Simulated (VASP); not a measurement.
# Pt, band structure: which settings are enough?

Pt, Fm-3m (no. 225), 1 atom in the cell. LAK; PAW potentials Pt (PBE set). VASP 6.6.1.

Wanted: band energies at the path's corners within 0.02 eV.

What the run is for: bands; Accuracy asked: standard; Route: KPOINTS_OPT.

Band energies at the path's corners: counted from the Fermi level of the mesh, whose own shifts they hold.

POSCAR:
```
Pt
1.0
    0.0000000000      1.9609000000      1.9609000000
    1.9609000000      0.0000000000      1.9609000000
    1.9609000000      1.9609000000      0.0000000000
Pt
1
Direct
    0.0000000000      0.0000000000      0.0000000000
```

The series start from Plane-wave cutoff (eV): 260; Smearing width (eV): 0.1; k-point mesh: 13 × 13 × 13; Electronic threshold (eV): 1e-6; Bands in all (NBANDS): 19; Highest l that the mixer handles (LMAXMIX): 4. Each series keeps the choices made before it, and each single choice may use up half of a tolerance.

## Plane-wave cutoff (eV)

| Plane-wave cutoff (eV) | Band energies at the path's corners, largest deviation (eV) | Time (s) |
|---|---|---|
| 180 | 0.387 | 13 |
| 230 | 0.068 | 18 |
| 260 | 0.022 | 24 |
| 300 | 0.015 | 24 |
| 370 | 0.005 | 52 |
| 460 (reference) | 0.000 | 66 |

Chosen: 370, the loosest value from which every tighter one stays within half of the tolerance.

## Smearing width (eV)

| Smearing width (eV) | Band energies at the path's corners, largest deviation (eV) | Time (s) |
|---|---|---|
| 0.4 | 0.024 | 49 |
| 0.3 | 0.024 | 49 |
| 0.2 | 0.019 | 51 |
| 0.15 | 0.015 | 61 |
| 0.1 | 0.009 | 52 |
| 0.05 (reference) | 0.000 | 62 |

Chosen: 0.1.

Width and k mesh depend on each other, and this series ran on another mesh than the final one.

## k-point mesh

| k-point mesh | Band energies at the path's corners, largest deviation (eV) | Time (s) |
|---|---|---|
| 5 × 5 × 5 | 0.091 | 29 |
| 7 × 7 × 7 | 0.167 | 30 |
| 8 × 8 × 8 | 0.043 | 34 |
| 10 × 10 × 10 | 0.014 | 34 |
| 13 × 13 × 13 | 0.027 | 52 |
| 16 × 16 × 16 | 0.014 | 85 |
| 19 × 19 × 19 | 0.004 | 124 |
| 23 × 23 × 23 | 0.028 | 169 |
| 27 × 27 × 27 (reference) | 0.000 | 228 |

Chosen: 27 × 27 × 27; the next looser run is off by more than half of the tolerance, so convergence isn't shown beyond this value.

## Electronic threshold (eV)

| Electronic threshold (eV) | Band energies at the path's corners, largest deviation (eV) | Time (s) |
|---|---|---|
| 0.001 | 0.010 | 161 |
| 0.0001 | 0.010 | 166 |
| 1e-5 | 0.005 | 178 |
| 1e-6 | 0.000 | 228 |
| 1e-7 (reference) | 0.000 | 311 |

Chosen: 0.001.

## Bands in all (NBANDS)

| Bands in all (NBANDS) | Band energies at the path's corners, largest deviation (eV) | Time (s) |
|---|---|---|
| 10 | 0.001 | 113 |
| 11 | 0.001 | 122 |
| 12 | 0.001 | 127 |
| 14 | 0.000 | 152 |
| 19 | 0.000 | 161 |
| 29 (reference) | 0.000 | 234 |

Chosen: 10.

## Highest l that the mixer handles (LMAXMIX)

| Highest l that the mixer handles (LMAXMIX) | Band energies at the path's corners, largest deviation (eV) | Time (s) |
|---|---|---|
| 4 | 0.000 | 113 |
| 2 | 0.002 | 80 |
| 6 | 0.000 | 80 |

Chosen: 4; no other choice that stays within half of the tolerance saves 30 % of the time.

## All choices together

| Input | Band energies at the path's corners, largest deviation (eV) | Time (s) |
|---|---|---|
| the program's defaults (naive) | 0.110 | 2.5 |
| chosen settings | 0.009 | 113 |
| reference settings throughout | 0.000 | 485 |

The chosen settings stay within the tolerance of the reference run, but the reference itself isn't shown to be converged in: k-point mesh.

## The input

INCAR:
```
SYSTEM = Pt
  METAGGA = LAK
  ISMEAR = 1
  SIGMA = 0.1
  LWAVE = .FALSE.
  LCHARG = .FALSE.
  NBANDS = 10
  PREC = Accurate
  LASPH = .TRUE.
  LREAL = .FALSE.
  ALGO = Normal
  EDIFF = 0.001
  NELM = 120
  GGA_COMPAT = .FALSE.
  ENCUT = 370
  LMAXMIX = 4
  LMIXTAU = .TRUE.
```

KPOINTS:
```
Automatic mesh
0
Gamma
  27 27 27
  0 0 0
```

KPOINTS_OPT:
```
path GXWKGLUWLK,UX
12
line-mode
reciprocal
 0.0000000000  0.0000000000  0.0000000000  G
 0.5000000000  0.0000000000  0.5000000000  X

 0.5000000000  0.0000000000  0.5000000000  X
 0.5000000000  0.2500000000  0.7500000000  W

 0.5000000000  0.2500000000  0.7500000000  W
 0.3750000000  0.3750000000  0.7500000000  K

 0.3750000000  0.3750000000  0.7500000000  K
 0.0000000000  0.0000000000  0.0000000000  G

 0.0000000000  0.0000000000  0.0000000000  G
 0.5000000000  0.5000000000  0.5000000000  L

 0.5000000000  0.5000000000  0.5000000000  L
 0.6250000000  0.2500000000  0.6250000000  U

 0.6250000000  0.2500000000  0.6250000000  U
 0.5000000000  0.2500000000  0.7500000000  W

 0.5000000000  0.2500000000  0.7500000000  W
 0.5000000000  0.5000000000  0.5000000000  L

 0.5000000000  0.5000000000  0.5000000000  L
 0.3750000000  0.3750000000  0.7500000000  K

 0.6250000000  0.2500000000  0.6250000000  U
 0.5000000000  0.0000000000  0.5000000000  X
```

Commands:
```
cat potpaw_PBE.64/Pt/POTCAR > POTCAR
mpirun -np 1 vasp_std > vasp.out
```

Limits: Spin-orbit coupling is off, though it shifts bands of the heavy elements by a tenth of an eV or more.

The chosen input took VASP 6.6.1 113 s on 1 core (Intel Xeon 6975P-C (Granite Rapids)), a shared host.

## An input that fails: fixed density asked without a density file (and a path of k points in place of the mesh)

VASP's message: ERROR: charge density could not be read from file CHGCAR for ICHARG>10.

Changes against the starting input:
```
- NELM = 120
+ NELM = 100
+ ICHARG = 11
```
